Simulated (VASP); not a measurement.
# TiPb7F16 (a cell with a defect) in VASP: single point with PBE+U

Aim: the single point of TiPb7F16 (a cell with a defect) with PBE+U.

Everything below comes from runs of VASP 6.6.1. Logs are shortened: lines on timing, memory, paths and dates and some standing lists are left out, and cuts for length are marked.

## 1. The cell of the first run

The cell holds a defect, 24 atoms: a = 8.382 Å, b = 8.382 Å, c = 8.382 Å, α = 60.00°, β = 90.00°, γ = 60.00°.

## 2. Single point, PBE+U, collinear spin

INCAR reads:

```
ALGO = Normal
EDIFF = 1E-6
ENCUT = 520
GGA = PE
ISIF = 2
ISMEAR = -1
ISPIN = 2
KPAR = 2
LASPH = True
LCHARG = True
LDAU = True
LDAUJ = 0 0 0
LDAUL = -1 2 -1
LDAUPRINT = 1
LDAUTYPE = 2
LDAUU = 0 3 0
LMAXMIX = 4
LORBIT = 11
LREAL = Auto
LVHAR = True
LWAVE = False
MAGMOM = 0 0 0 0 0 0 0 2 0 0 0 0 0 0 0 0 0 0 0 0 0 0 0 0
NBANDS = 133
NCORE = 2
NELM = 150
PREC = Accurate
SIGMA = 0.01
```

KPOINTS reads:

```
k-points
0
Gamma
  2 2 2
```

POSCAR reads:

```
TiPb7F16
1.0
    5.9273200000      0.0000000000     -5.9273200000
    5.9273200000      5.9273200000      0.0000000000
    5.9273200000      0.0000000000      5.9273200000
Pb Ti F
7 1 16
Direct
    0.5000647143      0.0001043971      0.0000183087
    0.4980702201      0.5003363546      0.0012276427
    0.4987723637      0.0033178688      0.4985742318
    0.4987250083      0.4999203072      0.4983041002
    0.0016137833     -0.0031053962      0.0009502792
    0.0015827611      0.4994594283      0.0023110734
    0.0017831940      0.5010749472      0.4984955752
    0.0008862161      0.0017126157      0.4993109123
    0.1275715970      0.7457956749      0.3726327352
    0.1252591126      0.2504318592      0.3750055607
    0.1275221890      0.7458271056      0.8818047909
    0.1173793311      0.2557911466      0.8722703943
    0.6279397053      0.7453050960      0.3827726678
    0.6183668399      0.2550064205      0.3726534492
    0.6279222755      0.7451985078      0.8722725166
    0.6272544707      0.2544618476      0.8728371262
    0.3756244716      0.2478429209      0.1245434872
    0.3764760644      0.7529137056      0.1235355063
    0.3757748849      0.2479502887      0.6279308505
    0.3290020196      0.7799684549      0.6102991655
    0.8902126059      0.2192632754      0.1711556484
    0.8722549161      0.7513121942      0.1244808043
    0.8899276429      0.2186788782      0.6104341210
    0.8911545428      0.7823306511      0.6086646224
```

Potentials or basis: VASP PAW PBE potentials, release 64 (Pb_d, Ti_sv, F).

Command:

```
> cat potpaw_PBE.64/Pb_d/POTCAR potpaw_PBE.64/Ti_sv/POTCAR potpaw_PBE.64/F/POTCAR > POTCAR
> mpirun -np 4 vasp_std > vasp.out
```

OUTCAR:

```text
EDIFF = 1E-6
   ENCUT = 520
   GGA = PE
   ISIF = 2
   ISMEAR = -1
   ISPIN = 2
   LASPH = True
   LORBIT = 11
   LREAL = Auto
   NELM = 150
   PREC = Accurate

 ion  position               nearest neighbor table
   1  0.500  0.000  0.000-  18 2.54  19 2.55  22 2.55  17 2.55  16 2.61  15 2.62  12 2.62  13 2.62

   2  0.498  0.500  0.001-  11 2.54  14 2.54  16 2.56  15 2.57  18 2.57  17 2.57  20 2.69  21 2.70

   3  0.499  0.003  0.499-  14 2.54  10 2.56  15 2.56  13 2.56  19 2.56  17 2.56  24 2.70  20 2.71
[... 12 lines left out ...]
  11  0.128  0.746  0.882-   5 2.53   2 2.54   6 2.55
  12  0.117  0.256  0.872-   6 2.56   7 2.56   5 2.57   1 2.62
  13  0.628  0.745  0.383-   3 2.56   7 2.56   4 2.56   1 2.62
  14  0.618  0.255  0.373-   4 2.54   3 2.54   2 2.54
  15  0.628  0.745  0.872-   6 2.56   3 2.56   2 2.57   1 2.62
  16  0.627  0.254  0.873-   2 2.56   5 2.56   4 2.56   1 2.61
  17  0.376  0.248  0.125-   1 2.55   3 2.56   6 2.56   2 2.57
  18  0.376  0.753  0.124-   1 2.54   4 2.57   5 2.57   2 2.57
  19  0.376  0.248  0.628-   1 2.55   3 2.56   7 2.56   4 2.57
  20  0.329  0.780  0.610-   8 2.25   2 2.69   4 2.70   3 2.71
  21  0.890  0.219  0.171-   8 2.25   6 2.69   2 2.70   5 2.70
  22  0.872  0.751  0.124-   1 2.55   7 2.56   6 2.56   5 2.57
  23  0.890  0.219  0.610-   8 2.25   5 2.69   4 2.69   7 2.71
  24  0.891  0.782  0.609-   8 2.25   7 2.69   3 2.70   6 2.71

  LATTYP: Found a face centered cubic cell.
 ALAT       =    11.8546400000

  Lattice vectors:

 A1 = (   0.0000000000,   5.9273200000,   5.9273200000)
 A2 = (   5.9273200000,   0.0000000000,   5.9273200000)
 A3 = (   5.9273200000,   5.9273200000,   0.0000000000)

Analysis of symmetry for initial positions (statically):
=====================================================================
 Subroutine PRICEL returns:
 Original cell was already a primitive cell.

 Routine SETGRP: Setting up the symmetry group for a
 face centered cubic supercell.

 Subroutine GETGRP returns: Found  1 space group operations
 (whereof  1 operations were pure point group operations)
 out of a pool of 48 trial point group operations.

The static configuration has the point symmetry C_1 .

Analysis of symmetry for dynamics (positions and initial velocities):
=====================================================================
 Subroutine PRICEL returns:
 Original cell was already a primitive cell.

 Routine SETGRP: Setting up the symmetry group for a
 face centered cubic supercell.

 Subroutine GETGRP returns: Found  1 space group operations
 (whereof  1 operations were pure point group operations)
 out of a pool of 48 trial point group operations.

The dynamic configuration has the point symmetry C_1 .

Analysis of structural, dynamic, and magnetic symmetry:
=====================================================================
 Subroutine PRICEL returns:
 Original cell was already a primitive cell.

 Routine SETGRP: Setting up the symmetry group for a
 face centered cubic supercell.

 Subroutine GETGRP returns: Found  1 space group operations
 (whereof  1 operations were pure point group operations)
 out of a pool of 48 trial point group operations.

The overall configuration has the point symmetry C_1 .

 Subroutine INISYM returns: Found  1 space group operations
 (whereof  1 operations are pure point group operations),
 and found     1 'primitive' translations

----------------------------------------------------------------------------------------
[... 145 lines left out ...]
 LDA+U is selected, type is set to LDAUTYPE =  2
   angular momentum for each species LDAUL =    -1    2   -1
   U (eV)           for each species LDAUU =   0.0  3.0  0.0
   J (eV)           for each species LDAUJ =   0.0  0.0  0.0
   GGA     = PE    functional components
   LHFCALC =     F    Hartree Fock is set to
   AEXX    =    0.0000 exact exchange contribution
   IVDW    =     0    specifies the selected vdW correction
   LEPSILON=     F    determine dielectric tensor
   LRPA    =     F    only Hartree local field effects (RPA)
 spin polarized calculation
  energy-cutoff  :      520.00
  volume of cell :      416.49
 maximum number of plane-waves:     11228
 NGX is ok and might be reduce to    64
   NGX = 31   NGY = 31   NGZ = 31

 number of electron     222.0000017 magnetization       1.0260396

atom =   8  type =  2  l = 2

 onsite density matrix

spin component  1

  0.0306 -0.0003  0.0002 -0.0003  0.0000
 -0.0003  0.0306  0.0002  0.0003 -0.0001
  0.0002  0.0002  0.0078  0.0002  0.0000
 -0.0003  0.0003  0.0002  0.0306  0.0002
  0.0000 -0.0001  0.0000  0.0002  0.0078

spin component  2

  0.0357 -0.0004 -0.0012 -0.0004 -0.0010
 -0.0004  0.0357 -0.0008  0.0004  0.0008
 -0.0012 -0.0008  0.8658 -0.0022  0.0000
 -0.0004  0.0004 -0.0022  0.0357 -0.0001
 -0.0010  0.0008  0.0000 -0.0001  0.8658

 occupancies and eigenvectors

  o =  0.0078  v =  0.0031  0.0092 -0.4779 -0.0026  0.8784  0.0000  0.0000  0.0000  0.0000  0.0000      0.0000  0.0000  0.0000  0.0000  0.0000  0.0000  0.0000  0.0000  0.0000  0.0000
  o =  0.0078  v = -0.0092 -0.0035  0.8783 -0.0093  0.4779  0.0000  0.0000  0.0000  0.0000  0.0000      0.0000  0.0000  0.0000  0.0000  0.0000  0.0000  0.0000  0.0000  0.0000  0.0000
  o =  0.0303  v =  0.7451  0.6627  0.0126  0.0740 -0.0025  0.0000  0.0000  0.0000  0.0000  0.0000      0.0000  0.0000  0.0000  0.0000  0.0000  0.0000  0.0000  0.0000  0.0000  0.0000
  o =  0.0303  v = -0.3390  0.4722 -0.0053 -0.8136 -0.0090  0.0000  0.0000  0.0000  0.0000  0.0000      0.0000  0.0000  0.0000  0.0000  0.0000  0.0000  0.0000  0.0000  0.0000  0.0000
  o =  0.0313  v = -0.5743  0.5812  0.0028  0.5765 -0.0007  0.0000  0.0000  0.0000  0.0000  0.0000      0.0000  0.0000  0.0000  0.0000  0.0000  0.0000  0.0000  0.0000  0.0000  0.0000
  o =  0.0354  v =  0.0000  0.0000  0.0000  0.0000  0.0000  0.6463  0.7549  0.0014 -0.1114  0.0001      0.0000  0.0000  0.0000  0.0000  0.0000  0.0000  0.0000  0.0000  0.0000  0.0000
  o =  0.0354  v =  0.0000  0.0000  0.0000  0.0000  0.0000  0.4986 -0.3072  0.0025  0.8106  0.0010      0.0000  0.0000  0.0000  0.0000  0.0000  0.0000  0.0000  0.0000  0.0000  0.0000
  o =  0.0365  v =  0.0000  0.0000  0.0000  0.0000  0.0000 -0.5777  0.5794  0.0012  0.5749 -0.0012      0.0000  0.0000  0.0000  0.0000  0.0000  0.0000  0.0000  0.0000  0.0000  0.0000
  o =  0.8658  v =  0.0000  0.0000  0.0000  0.0000  0.0000 -0.0011  0.0010 -0.0888  0.0001  0.9961      0.0000  0.0000  0.0000  0.0000  0.0000  0.0000  0.0000  0.0000  0.0000  0.0000
  o =  0.8658  v =  0.0000  0.0000  0.0000  0.0000  0.0000  0.0016  0.0009 -0.9960  0.0026 -0.0888      0.0000  0.0000  0.0000  0.0000  0.0000  0.0000  0.0000  0.0000  0.0000  0.0000

 number of electron     222.0000015 magnetization      -2.0001902

 Free energy of the ion-electron system (eV)
  ---------------------------------------------------
  ext. energy  EPLUGINS =         0.00000000
  ---------------------------------------------------
  free energy    TOTEN  =      -118.70827584 eV

  energy without entropy =     -118.70827584  energy(sigma->0) =     -118.70827584

 E-fermi :   5.1972     XC(G=0):  -9.3085

 val. band max:        4.9090210219   @ k =   0.0000   0.0000   0.0000
 cond. band min:       6.0078600869   @ k =   0.0000   0.0000   0.0000
 fundamental gap:      1.0988390650
 Fermi energy:         5.1971509953

 spin component 1

 k-point     1 :       0.0000    0.0000    0.0000
  band No.  band energies     occupation
      1     -50.4396      1.00000
      2     -26.7712      1.00000
      3     -26.7710      1.00000
      4     -26.7580      1.00000
      5     -19.5507      1.00000
      6     -19.3783      1.00000
[... 997 lines left out ...]
    122       8.2396      0.00000
    123       8.2434      0.00000
 Fermi energy:         5.1971509953

 spin component 2

 k-point     1 :       0.0000    0.0000    0.0000
  band No.  band energies     occupation
      1     -52.1032      1.00000
      2     -28.4209      1.00000
      3     -28.4207      1.00000
      4     -28.4129      1.00000
      5     -19.5508      1.00000
      6     -19.3784      1.00000
[... 997 lines left out ...]
    122       7.9951      0.00000
    123       8.0336      0.00000
 [bands above 123 left out]

------------------------ aborting loop because EDIFF is reached ----------------------------------------

  FORCE on cell =-STRESS in cart. coord.  units (eV):
  Direction    XX          YY          ZZ          XY          YZ          ZX
  --------------------------------------------------------------------------------------
  -------------------------------------------------------------------------------------
  Total       -0.5665743     -0.5684929     -0.5668398     -0.0577092      0.0693787      0.0606805
  in kB       -2.1795275     -2.1869080     -2.1805488     -0.2219988      0.2668896      0.2334288
  external PRESSURE =      -2.1823281 kB  Pullay stress =       0.0000000 kB

 VOLUME and BASIS-vectors are now :
 -----------------------------------------------------------------------------
  energy-cutoff  :      520.00
  volume of cell :      416.49
      direct lattice vectors                 reciprocal lattice vectors
     5.927320000  0.000000000 -5.927320000     0.084355155 -0.084355155 -0.084355155
     5.927320000  5.927320000  0.000000000     0.000000000  0.168710311  0.000000000
     5.927320000  0.000000000  5.927320000     0.084355155 -0.084355155  0.084355155

 POSITION                                       TOTAL-FORCE (eV/Angst)
 -----------------------------------------------------------------------------------
      2.96477      0.00062     -2.96394         0.001746     -0.000949      0.002595
      5.92515      2.96565     -2.94494         0.005541     -0.003569     -0.008782
      5.93126      0.01967     -0.00117        -0.005512     -0.007574     -0.000925
      8.87290      2.96319     -0.00249         0.012031      0.004418      0.001530
      5.92411      5.90891     -0.00393         0.007722      0.007272      0.004547
      2.98354      2.96046      0.00432        -0.005248     -0.002675      0.000114
[... 16 lines left out ...]
     10.18930      1.29618     -1.65665         0.003103      0.001857      0.002557
     13.52703      4.63712     -1.67441        -0.003418     -0.002502      0.002574
 -----------------------------------------------------------------------------------
    total drift:                               -0.009528     -0.006622      0.000979

  FREE ENERGIE OF THE ION-ELECTRON SYSTEM (eV)
  ---------------------------------------------------
  free  energy   TOTEN  =      -118.7082758413 eV

  energy  without entropy=     -118.7082758413  energy(sigma->0) =     -118.70827584

 total charge

# of ion       s       p       d       tot
------------------------------------------
    1        1.554   0.280   9.864  11.698
    2        1.550   0.281   9.864  11.695
    3        1.550   0.281   9.863  11.694
    4        1.550   0.281   9.864  11.695
    5        1.550   0.281   9.864  11.695
    6        1.550   0.281   9.863  11.694
[... 16 lines left out ...]
   23        1.737   4.332   0.000   6.068
   24        1.737   4.330   0.000   6.067
--------------------------------------------------
tot         40.767  77.195  70.977 188.939

 magnetization (x)

# of ion       s       p       d       tot
------------------------------------------
    1       -0.000  -0.000   0.000  -0.000
    2        0.000  -0.001   0.000  -0.001
    3        0.000  -0.001   0.000  -0.001
    4        0.000  -0.001   0.000  -0.001
    5        0.000  -0.001   0.000  -0.001
    6        0.000  -0.001   0.000  -0.001
[... 16 lines left out ...]
   23        0.000  -0.002   0.000  -0.002
   24        0.000  -0.002   0.000  -0.002
--------------------------------------------------
tot         -0.007  -0.018  -1.722  -1.747
```

Run time: 9.1 min. Hardware: 4 MPI ranks of Intel Xeon 6975P-C (Granite Rapids), shared host; peak memory 0.63 GiB.

Results:

- Free energy: -118.7083 eV
- Pressure: -0.2 GPa
- Largest force: 0.039 eV/Å
- Band gap on the k mesh: 1.10 eV
- Net moment: -2.00 μB per cell
- Site moments: Pb -0.00; Ti -1.74; F +0.00, -0.00 (each value once) μB
- Valence electrons inside the program's atomic spheres: Pb 11.70, 11.69 (each value once); Ti 10.01; F 6.06, 6.07 (each value once)

Forces on the atoms (eV/Å):
```
Pb   0.002 -0.001  0.003
Pb   0.006 -0.004 -0.009
Pb  -0.006 -0.008 -0.001
Pb   0.012  0.004  0.002
Pb   0.008  0.007  0.005
Pb  -0.005 -0.003  0.000
Pb  -0.005 -0.001  0.009
Ti  -0.027 -0.022  0.018
F    0.012  0.014  0.010
F    0.006  0.002  0.000
F   -0.015  0.012 -0.013
F   -0.003  0.002  0.002
F    0.003 -0.003  0.002
F    0.012 -0.013 -0.014
F   -0.002 -0.002 -0.001
F    0.004  0.004 -0.004
F    0.004  0.003 -0.002
F   -0.003 -0.002  0.001
F    0.000  0.004 -0.004
F    0.004 -0.003 -0.001
F   -0.007  0.006 -0.003
F    0.003  0.001 -0.004
F    0.003  0.002  0.003
F   -0.003 -0.003  0.003
```

Eigenvalues of the final occupation matrices:
| site | spin | trace | eigenvalues |
| --- | --- | --- | --- |
| site 8 d | 1 | 0.11 | 0.01 0.01 0.03 0.03 0.03 |
| site 8 d | 2 | 1.84 | 0.04 0.04 0.04 0.87 0.87 |

Caveat: the k points lie up to 0.46 Å⁻¹ apart; spin-orbit coupling is left out, which moves the levels of the heavy elements.
